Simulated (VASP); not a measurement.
# Settings for Rb: self-consistent run

Rb, I4/mmm (no. 139), 1 atom in the cell. RPBE; PAW potentials Rb_sv (PBE set). VASP 6.6.1.

Wanted: stress within 0.05 GPa.

What the run is for: stress; Accuracy asked: tight.

POSCAR:
```
Rb
1.0
   -2.8025000000      2.8025000000      2.8305250000
    2.8025000000     -2.8025000000      2.8305250000
    2.8025000000      2.8025000000     -2.8305250000
Rb
1
Direct
    0.0000000000      0.0000000000      0.0000000000
```

The series start from Plane-wave cutoff (eV): 290; Smearing width (eV): 0.1; k-point mesh: 9 × 9 × 9; Precision mode (PREC): Accurate; Electronic threshold (eV): 1e-6; Bands in all (NBANDS): 14; Aspherical gradient terms in the spheres (LASPH): yes; Electronic algorithm: ALGO=Normal; Use of symmetry (ISYM): defaults; Density mixing: defaults. Each series keeps the choices made before it, and each single choice may use up half of a tolerance.

## Plane-wave cutoff (eV)

| Plane-wave cutoff (eV) | Stress, largest deviation (GPa) | SCF iterations | Time (s) |
|---|---|---|---|
| 180 | 0.295 | 10 | 5.1 |
| 220 | 0.056 | 10 | 5.6 |
| 250 | 0.081 | 10 | 11 |
| 290 | 0.044 | 10 | 11 |
| 330 | 0.007 | 10 | 15 |
| 380 | 0.002 | 10 | 12 |
| 460 | 0.005 | 10 | 19 |
| 580 (reference) | 0.000 | 10 | 28 |

Chosen: 330, the loosest value from which every tighter one stays within half of the tolerance.

## Smearing width (eV)

| Smearing width (eV) | Stress, largest deviation (GPa) | SCF iterations | Time (s) |
|---|---|---|---|
| 0.4 | 0.020 | 10 | 14 |
| 0.3 | 0.023 | 10 | 16 |
| 0.2 | 0.023 | 10 | 16 |
| 0.15 | 0.019 | 10 | 15 |
| 0.1 | 0.012 | 10 | 15 |
| 0.05 (reference) | 0.000 | 10 | 14 |

Chosen: 0.4.

These runs use the 9 × 9 × 9 mesh.

## k-point mesh

| k-point mesh | Stress, largest deviation (GPa) | SCF iterations | Time (s) |
|---|---|---|---|
| 3 × 3 × 3 | 0.108 | 10 | 2.5 |
| 4 × 4 × 4 | 0.077 | 10 | 3.9 |
| 5 × 5 × 5 | 0.023 | 10 | 4.4 |
| 6 × 6 × 6 | 0.017 | 10 | 6.5 |
| 8 × 8 × 8 | 0.006 | 10 | 12 |
| 9 × 9 × 9 | 0.004 | 10 | 14 |
| 11 × 11 × 11 | 0.001 | 10 | 24 |
| 13 × 13 × 13 (reference) | 0.000 | 10 | 35 |

Chosen: 5 × 5 × 5.

## Precision mode (PREC)

| Precision mode (PREC) | Stress, largest deviation (GPa) | SCF iterations | Time (s) |
|---|---|---|---|
| Low | 0.003 | 10 | 2.2 |
| Normal | 0.000 | 10 | 2.4 |
| Accurate (reference) | 0.000 | 10 | 4.4 |

Chosen: Low.

## Electronic threshold (eV)

| Electronic threshold (eV) | Stress, largest deviation (GPa) | SCF iterations | Time (s) |
|---|---|---|---|
| 0.001 | 0.011 | 8 | 1.7 |
| 0.0001 | 0.015 | 9 | 1.9 |
| 1e-5 | 0.016 | 9 | 1.9 |
| 1e-6 | 0.004 | 10 | 2.2 |
| 1e-7 | 0.000 | 12 | 2.5 |
| 1e-8 (reference) | 0.000 | 14 | 2.8 |

Chosen: 0.001.

## Bands in all (NBANDS)

| Bands in all (NBANDS) | Stress, largest deviation (GPa) | SCF iterations | Time (s) |
|---|---|---|---|
| 6 | 0.007 | 8 | 1.3 |
| 7 | 0.002 | 8 | 1.3 |
| 9 | 0.001 | 8 | 1.4 |
| 11 | 0.002 | 8 | 1.5 |
| 14 | 0.002 | 8 | 1.7 |
| 23 (reference) | 0.000 | 8 | 2.4 |

Chosen: 6.

## Aspherical gradient terms in the spheres (LASPH)

| Aspherical gradient terms in the spheres (LASPH) | Stress, largest deviation (GPa) | SCF iterations | Time (s) |
|---|---|---|---|
| no | 0.000 | 8 | 0.9 |
| yes (reference) | 0.000 | 8 | 1.3 |

Chosen: no.

## Electronic algorithm

| Electronic algorithm | Stress, largest deviation (GPa) | SCF iterations | Time (s) |
|---|---|---|---|
| ALGO=Normal | 0.000 | 8 | 0.9 |
| ALGO=Fast | 0.048 | 8 | 1.0 |
| ALGO=VeryFast | 0.012 | 15 | 1.2 |
| ALGO=All ISEARCH=1 | 0.002 | 8 | 1.0 |
| ALGO=All ISEARCH=0 | 0.002 | 8 | 0.9 |
| ALGO=Damped TIME=0.4 | 0.022 | 12 | 1.2 |
| ALGO=Damped TIME=0.1 | 0.063 | 15 | 1.4 |
| ALGO=Old Fast | 0.049 | 8 | 1.0 |

Chosen: ALGO=Normal; no other choice that stays within half of the tolerance saves 30 % of the time.

All of these runs have EDIFF = 0.001, as chosen above.

## Use of symmetry (ISYM)

| Use of symmetry (ISYM) | Stress, largest deviation (GPa) | SCF iterations | Time (s) |
|---|---|---|---|
| defaults | 0.000 | 8 | 0.9 |
| ISYM=1 | 0.000 | 8 | 1.0 |
| ISYM=0 | 0.000 | 8 | 2.0 |
| ISYM=-1 | 0.002 | 8 | 3.4 |

Chosen: defaults.

## Density mixing

| Density mixing | Stress, largest deviation (GPa) | SCF iterations | Time (s) |
|---|---|---|---|
| defaults | 0.000 | 8 | 0.9 |
| INIMIX=0 | 0.036 | 8 | 0.9 |
| AMIX=0.2 | 0.013 | 8 | 0.9 |
| BMIX=2.0 | 0.007 | 8 | 0.9 |
| AMIX=0.4 IMIX=1 | 0.189 | 8 | 1.0 |
| AMIX=0.4 AMIN=0.6 IMIX=2 | 0.342 | 8 | 0.9 |
| AMIN=0.01 | 0.000 | 8 | 0.9 |

Chosen: defaults.

All of these runs have EDIFF = 0.001, as chosen above.

## All choices together

| Input | Stress, largest deviation (GPa) | Time (s) |
|---|---|---|
| the program's defaults (naive) | 0.029 | 1.0 |
| chosen settings | 0.029 | 0.9 |
| reference settings throughout | 0.000 | 130 |

The tolerance is met.

Values of the reference run: Stress: 0.3564, 0, 0, 0, 0.3564, 0, 0, 0, 0.3704 GPa.

## The input

INCAR:
```
  ALGO = Normal
  EDIFF = 0.001
  ENCUT = 330
  GGA = RP
  GGA_COMPAT = F
  ISIF = 2
  ISMEAR = 1
  LASPH = F
  LCHARG = F
  LREAL = F
  LWAVE = F
  NBANDS = 6
  NELM = 120
  PREC = Low
  SIGMA = 0.4
```

KPOINTS:
```
Automatic mesh
0
Gamma
  5 5 5
  0 0 0
```

Commands:
```
cat potpaw_PBE.64/Rb_sv/POTCAR > POTCAR
mpirun -np 1 vasp_std > vasp.out
```

The naive input happens to agree within the tolerance here, in 1.0 s.

The chosen input took VASP 6.6.1 0.9 s on 1 core (Intel Xeon 6975P-C (Granite Rapids)), a shared host.

## An input that fails: one k point for a small cell

It runs to its end, but against the unchanged starting input it is off by 0.194 GPa in the stress.

k mesh: 9 × 9 × 9 becomes 1 × 1 × 1.

Changes against the starting input:
```
- NELM = 120
+ NELM = 73
```
